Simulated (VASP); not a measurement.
# Si (I4/mmm) in VASP: single point with PBE

Aim: the single point of Si with PBE.

Everything below comes from runs of VASP 6.6.1. Logs are shortened: lines on timing, memory, paths and dates and some standing lists are left out, and cuts for length are marked.

## Step 1: The cell of the first run

Symmetry: I4/mmm, No. 139, tetragonal system. Conventional cell: a = 6.651 Å, b = 6.651 Å, c = 3.845 Å, α = 90.00°, β = 90.00°, γ = 90.00°. Within 3.1 Å of Si (site symmetry m2m) lie 4 Si at 2.34 to 2.38 Å.

## Step 2: Single point, PBE

File INCAR:

```
PREC = Accurate ; ENCUT = 500
EDIFF = 1E-6 ; ISMEAR = -1
SIGMA = 0.05 ; LREAL = False
LASPH = True ; NELM = 120
ALGO = Normal ; ISIF = 2
LWAVE = False ; LCHARG = False
GGA = PE ; NBANDS = 16
GGA_COMPAT = False
```

File KPOINTS:

```
regular mesh
0
Gamma
  8 8 8
```

File POSCAR:

```
Si
1.0
   -3.3254442900      3.3254442900      1.9223856600
    3.3254442900     -3.3254442900      1.9223856600
    3.3254442900      3.3254442900     -1.9223856600
Si
4
Direct
    0.1788010600      0.1788010600      0.3576021200
    0.8211989400      0.8211989400      0.6423978800
    0.1788010600      0.8211989400      0.0000000000
    0.8211989400      0.1788010600      0.0000000000
```

Potentials or basis: VASP PAW PBE potentials, release 64 (Si).

Command:

```console
$ cat potpaw_PBE.64/Si/POTCAR > POTCAR
$ mpirun -np 1 vasp_std > vasp.out
```

OUTCAR:

```text
PREC = Accurate
   ENCUT = 500
   EDIFF = 1E-6
   ISMEAR = -1
   LREAL = False
   LASPH = True
   NELM = 120
   ISIF = 2
   GGA = PE

 ion  position               nearest neighbor table
   1  0.179  0.179  0.358-   2 2.34   2 2.34   3 2.38   4 2.38
   2  0.821  0.821  0.642-   1 2.34   1 2.34   4 2.38   3 2.38
   3  0.179  0.821  0.000-   4 2.34   4 2.34   2 2.38   1 2.38
   4  0.821  0.179  0.000-   3 2.34   3 2.34   2 2.38   1 2.38

  LATTYP: Found a body centered tetragonal cell.
 ALAT       =     6.6508885800
 C/A-ratio  =     0.5780838566

  Lattice vectors:

 A1 = (  -3.3254442900,   3.3254442900,   1.9223856600)
 A2 = (   3.3254442900,  -3.3254442900,   1.9223856600)
 A3 = (   3.3254442900,   3.3254442900,  -1.9223856600)

Analysis of symmetry for initial positions (statically):
=====================================================================
 Subroutine PRICEL returns:
 Original cell was already a primitive cell.

 Routine SETGRP: Setting up the symmetry group for a
 body centered tetragonal supercell.

 Subroutine GETGRP returns: Found 16 space group operations
 (whereof 16 operations were pure point group operations)
 out of a pool of 16 trial point group operations.

The static configuration has the point symmetry D_4h.

Analysis of symmetry for dynamics (positions and initial velocities):
=====================================================================
 Subroutine PRICEL returns:
 Original cell was already a primitive cell.

 Routine SETGRP: Setting up the symmetry group for a
 body centered tetragonal supercell.

 Subroutine GETGRP returns: Found 16 space group operations
 (whereof 16 operations were pure point group operations)
 out of a pool of 16 trial point group operations.

The dynamic configuration has the point symmetry D_4h.

 Subroutine INISYM returns: Found 16 space group operations
 (whereof 16 operations are pure point group operations),
 and found     1 'primitive' translations

----------------------------------------------------------------------------------------

                                     Primitive cell

  volume of cell :      85.0354

  direct lattice vectors                    reciprocal lattice vectors
    -3.325444290  3.325444290  1.922385660     0.000000000  0.150355849  0.260093492
     3.325444290 -3.325444290  1.922385660     0.150355849  0.000000000  0.260093492
     3.325444290  3.325444290 -1.922385660     0.150355849  0.150355849  0.000000000

  length of vectors
     5.080622607  5.080622607  5.080622607     0.300425542  0.300425542  0.212635281

  position of ions in fractional coordinates (direct lattice)
     0.178801060  0.178801060  0.357602120
     0.821198940  0.821198940  0.642397880
     0.178801060  0.821198940  0.000000000
     0.821198940  0.178801060  0.000000000

  ion indices of the primitive-cell ions
   primitive index   ion index
                 1           1
                 2           2
                 3           3
                 4           4

----------------------------------------------------------------------------------------

 KPOINTS: regular mesh

Automatic generation of k-mesh.
 Grid dimensions read from file:
 generate k-points for:    8    8    8

 Generating k-lattice:

  Cartesian coordinates                     Fractional coordinates (reciprocal lattice)
     0.000000000  0.018794481  0.032511687     0.125000000  0.000000000 -0.000000000
     0.018794481  0.000000000  0.032511687     0.000000000  0.125000000 -0.000000000
     0.018794481  0.018794481  0.000000000     0.000000000  0.000000000  0.125000000

  Length of vectors
     0.037553193  0.037553193  0.026579410

  Shift w.r.t. Gamma in fractional coordinates (k-lattice)
     0.000000000  0.000000000  0.000000000

 Subroutine IBZKPT returns following result:
 ===========================================

 Found     59 irreducible k-points:

 Following reciprocal coordinates:
            Coordinates               Weight
  0.000000  0.000000  0.000000      1.000000
  0.125000  0.000000  0.000000      8.000000
  0.250000  0.000000  0.000000      8.000000
  0.375000  0.000000  0.000000      8.000000
  0.500000  0.000000  0.000000      4.000000
  0.125000  0.125000  0.000000      8.000000
[... 16 lines left out ...]
  0.250000  0.125000  0.125000     16.000000
  0.375000  0.125000  0.125000      8.000000
 [... further k-points ...]
   k-points           NKPTS =     59   k-points in BZ     NKDIM =     59   number of bands    NBANDS=     16
   number of dos      NEDOS =    301   number of ions     NIONS =      4
   total plane-waves  NPLWV =  64000
   dimension x,y,z NGX =    40 NGY =   40 NGZ =   40
   dimension x,y,z NGXF=    80 NGYF=   80 NGZF=   80
   ions per type =               4
   NGX,Y,Z   is equivalent  to a cutoff of  13.09, 13.09, 13.09 a.u.
   NGXF,Y,Z  is equivalent  to a cutoff of  26.18, 26.18, 26.18 a.u.
 SYSTEM =  unknown system
   PREC   = accura    normal or accurate (medium, high low for compatibility)
   ISTART =      0    job   : 0-new  1-cont  2-samecut
   ICHARG =      2    charge: 1-file 2-atom 10-const
   ISPIN  =      1    spin polarized calculation?
   LNONCOLLINEAR =      F non collinear calculations
   LSORBIT =      F    spin-orbit coupling
   LASPH  =      T    aspherical Exc in radial PAW
   ENCUT  =  500.0 eV  36.75 Ry    6.06 a.u.   9.26  9.26  9.26*2*pi/ulx,y,z
   NELM   =    120;   NELMIN=  2; NELMDL= -5     # of ELM steps
   EDIFF  = 0.1E-05   stopping-criterion for ELM
   LREAL  =      F    real-space projection
   EDIFFG = 0.1E-04   stopping-criterion for IOM
   NSW    =      0    number of steps for IOM
   IBRION =     -1    ionic relax: 0-MD 1-quasi-New 2-CG
   NFREE  =      0    steps in history (QN), initial steepest desc. (CG)
   ISIF   =      2    stress and relaxation
   ISYM   =      2    0-nonsym 1-usesym 2-fastsym
   POTIM  = 0.5000    time-step for ionic-motion
   TEBEG  =    0.0;   TEEND  =   0.0 temperature during run
   PSTRESS=    0.0 pullay stress
   NELECT =      16.0000    total number of electrons
   NUPDOWN=      -1.0000    fix difference up-down
   EMIN   =  10.00;   EMAX   =-10.00  energy-range for DOS
   EFERMI =   0.00;   METHOD = LEGACY
   ISMEAR =    -1;   SIGMA  =   0.05  broadening in eV -4-tet -1-fermi 0-gaus
   EFERMI_NEDOS =   21; number of points for ismear=-14 and -15
   IALGO  =     38    algorithm
   IMIX   =      4    mixing-type and parameters
     AMIX     =   0.40;   BMIX     =  1.00
     AMIX_MAG =   1.60;   BMIX_MAG =  1.00
  volume/ion in A,a.u.               =      21.26       143.46
  Fermi-wavevector in a.u.,A,eV,Ry     =   0.938098  1.772748 11.973506  0.880028
  Thomas-Fermi vector in A             =   2.065276
   LORBIT       =      0    0 simple, 1 ext, 2 COOP (PROOUT), +10 PAW based schemes
   GGA     = PE    functional components
   LHFCALC =     F    Hartree Fock is set to
   AEXX    =    0.0000 exact exchange contribution
   IVDW    =     0    specifies the selected vdW correction
   LEPSILON=     F    determine dielectric tensor
   LRPA    =     F    only Hartree local field effects (RPA)
 non-spin polarized calculation
  energy-cutoff  :      500.00
  volume of cell :       85.04
 maximum number of plane-waves:      2179
 NGX is ok and might be reduce to    40
   NGX = 19   NGY = 19   NGZ = 19

 number of electron      16.0000000 magnetization

 Free energy of the ion-electron system (eV)
  ---------------------------------------------------
  ext. energy  EPLUGINS =         0.00000000
  ---------------------------------------------------
  free energy    TOTEN  =       -21.28891355 eV

  energy without entropy =      -21.28863454  energy(sigma->0) =      -21.28877405

 E-fermi :   5.5770     XC(G=0):  -9.0826

 val. band max:        5.4508630076   @ k =   0.5000   0.5000   0.5000
 cond. band min:       5.7123319011   @ k =   0.2500   0.2500   0.2500
 fundamental gap:      0.2614688935
 Fermi energy:         5.5770231846

 k-point     1 :       0.0000    0.0000    0.0000
  band No.  band energies     occupation
      1      -6.5961      2.00000
      2      -2.3765      2.00000
      3      -0.1171      2.00000
      4      -0.1171      2.00000
      5       1.6965      2.00000
      6       3.9564      2.00000
[... 8 lines left out ...]
     15      10.9219      0.00000
     16      12.4091      0.00000

 k-point     2 :       0.1250    0.0000    0.0000
  band No.  band energies     occupation
      1      -6.4237      2.00000
      2      -2.4089      2.00000
      3      -0.3390      2.00000
      4       0.1156      2.00000
      5       1.8307      2.00000
      6       3.0797      2.00000
[... 8 lines left out ...]
     15      10.3503      0.00000
     16      13.2630      0.00000

 k-point     3 :       0.2500    0.0000    0.0000
  band No.  band energies     occupation
      1      -5.9220      2.00000
      2      -2.3886      2.00000
      3      -0.9973      2.00000
      4       0.2821      2.00000
      5       1.7973      2.00000
      6       2.0453      2.00000
[... 8 lines left out ...]
     15      11.3753      0.00000
     16      11.3993      0.00000

 k-point     4 :       0.3750    0.0000    0.0000
  band No.  band energies     occupation
      1      -5.1691      2.00000
      2      -2.2068      2.00000
      3      -2.0548      2.00000
      4      -0.2844      2.00000
      5       1.2339      2.00000
      6       2.0049      2.00000
[... 8 lines left out ...]
     15      11.6722      0.00000
     16      12.7577      0.00000
[... 324 lines left out ...]
 k-point    22 :       0.1250    0.1250    0.1250
  band No.  band energies     occupation
      1      -5.7649      2.00000
      2      -2.9618      2.00000
      3      -0.3309      2.00000
      4      -0.3268      2.00000
      5       2.0366      2.00000
      6       2.3219      2.00000
[... 8 lines left out ...]
     15      11.3005      0.00000
     16      12.0375      0.00000

 k-point    23 :       0.2500    0.1250    0.1250
  band No.  band energies     occupation
      1      -5.0488      2.00000
      2      -2.8104      2.00000
      3      -1.5297      2.00000
      4      -0.7548      2.00000
      5       1.6458      2.00000
      6       2.5054      2.00000
[... 8 lines left out ...]
     15      12.3974      0.00000
     16      13.2565      0.00000

 k-point    24 :       0.3750    0.1250    0.1250
  band No.  band energies     occupation
      1      -4.5677      2.00000
      2      -2.6445      2.00000
      3      -2.2625      2.00000
      4      -1.0839      2.00000
      5       1.5540      2.00000
      6       2.6207      2.00000
[... 8 lines left out ...]
     15      12.7909      0.00000
     16      13.8596      0.00000

 [... further k-points ...]

------------------------ aborting loop because EDIFF is reached ----------------------------------------

  FORCE on cell =-STRESS in cart. coord.  units (eV):
  Direction    XX          YY          ZZ          XY          YZ          ZX
  --------------------------------------------------------------------------------------
  -------------------------------------------------------------------------------------
  Total        0.6930393      0.6930393      0.6763046      0.0000000      0.0000000      0.0000000
  in kB       13.0577565     13.0577565     12.7424532      0.0000000      0.0000000      0.0000000
  external PRESSURE =      12.9526554 kB  Pullay stress =       0.0000000 kB

 VOLUME and BASIS-vectors are now :
 -----------------------------------------------------------------------------
  energy-cutoff  :      500.00
  volume of cell :       85.04
      direct lattice vectors                 reciprocal lattice vectors
    -3.325444290  3.325444290  1.922385660     0.000000000  0.150355849  0.260093492
     3.325444290 -3.325444290  1.922385660     0.150355849  0.000000000  0.260093492
     3.325444290  3.325444290 -1.922385660     0.150355849  0.150355849  0.000000000

 POSITION                                       TOTAL-FORCE (eV/Angst)
 -----------------------------------------------------------------------------------
      1.18919      1.18919     -0.00000        -0.005758     -0.005758      0.000000
      2.13626      2.13626      1.92239         0.005758      0.005758     -0.000000
      2.13626     -2.13626      1.92239         0.005758     -0.005758      0.000000
     -2.13626      2.13626      1.92239        -0.005758      0.005758      0.000000
 -----------------------------------------------------------------------------------
    total drift:                               -0.000000     -0.000000      0.000000

  FREE ENERGIE OF THE ION-ELECTRON SYSTEM (eV)
  ---------------------------------------------------
  free  energy   TOTEN  =       -21.2889135495 eV

  energy  without entropy=      -21.2886345409  energy(sigma->0) =      -21.28877405
```

It took 47 s on 1 thread of Intel Xeon Platinum 8488C (Sapphire Rapids), shared host; peak memory 0.24 GiB.

Results:

| Item | Value |
| --- | --- |
| Free energy | -21.2889 eV |
| Pressure | 1.3 GPa |
| Largest force | 0.008 eV/Å |
| Band gap on the k mesh | 0.26 eV, indirect (least direct gap 0.39 eV) |

Forces in eV/Å, atoms in the order of the input:
```
Si  -0.006 -0.006  0.000
Si   0.006  0.006  0.000
Si   0.006 -0.006  0.000
Si  -0.006  0.006  0.000
```

Levels at points of the mesh, in eV from the valence-band top:
| k point | band 4 | band 5 | band 6 | band 7 | band 8 | band 9 | band 10 | band 11 | band 12 | band 13 |
| --- | --- | --- | --- | --- | --- | --- | --- | --- | --- | --- |
| (0.00, 0.00, 0.00) | -5.57 | -3.75 | -1.49 | -1.49 | -0.56 | 1.43 | 1.59 | 1.59 | 2.31 | 2.31 |
| (0.50, 0.00, 0.00) | -6.14 | -4.34 | -3.48 | -2.38 | -1.43 | 0.85 | 2.38 | 3.04 | 3.50 | 4.18 |
| (0.50, 0.50, 0.00) | -4.94 | -2.84 | -2.01 | -1.88 | -1.63 | 1.63 | 1.91 | 1.97 | 3.98 | 4.31 |
| (0.50, 0.50, 0.50) | -5.00 | -2.94 | -0.23 | 0.00 | 0.00 | 0.39 | 3.21 | 3.48 | 4.01 | 4.48 |
